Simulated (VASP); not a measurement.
# CeO2 (fluorite): computed properties

All values below come from PBE GGA, VASP's PBE PAW potentials (set 64) (plane waves; VASP 6.6.1).

```
Property                                                                            Value
-----------------------------------------------  ----------------------------------------
space group                                                                   Fm-3m (225)
cell                                             a = b = c = 5.4612 Å, α = β = γ = 90.00°
volume per atom                                                             13.57 Å³/atom
band gap (over mesh and band path)                                                1.86 eV
smallest direct gap (over mesh and band path)                                     1.95 eV
Hill bulk modulus                                                                 175 GPa
Hill shear modulus                                                               71.0 GPa
Poisson's ratio                                                                     0.321
band-edge character without spin-orbit coupling                indirect, K-Γ at 0.29 to L
band gap with spin-orbit coupling                                                 1.76 eV
density                                                                        7.02 g/cm³
optical Γ-point spectrum                                          257 (×3), 418 (×3) cm⁻¹
C11                                                                               332 GPa
C12                                                                              95.7 GPa
C44                                                                              49.8 GPa
```

```cif
data_Ce4O8
_chemical_formula_sum 'Ce4 O8'
_space_group_name_H-M_alt 'Fm-3m'
_space_group_IT_number 225
_space_group_name_Hall '-F 4 2 3'
_cell_length_a 5.46122
_cell_length_b 5.46122
_cell_length_c 5.46122
_cell_angle_alpha 90.000
_cell_angle_beta 90.000
_cell_angle_gamma 90.000
loop_
_atom_site_label
_atom_site_type_symbol
_atom_site_symmetry_multiplicity
_atom_site_Wyckoff_symbol
_atom_site_fract_x
_atom_site_fract_y
_atom_site_fract_z
_atom_site_occupancy
Ce1 Ce 4 a 0.00000 0.00000 0.00000 1
O1 O 8 c 0.25000 0.25000 0.25000 1
```
(The calculation used a cell of 3 atoms; values per cell refer to that cell.)

Measured: a 5.391 Å at 0 K (computed value off by +1.3 %), as given by Stimac et al., (2024), arXiv:2411.06536 [extrapolated to 0 K].

The compound is CeO2 in the fluorite structure. It was relaxed first. Symmetry was kept, so distortions that lower it aren't found. The run is not spin-polarised, so no magnetic state was tried.
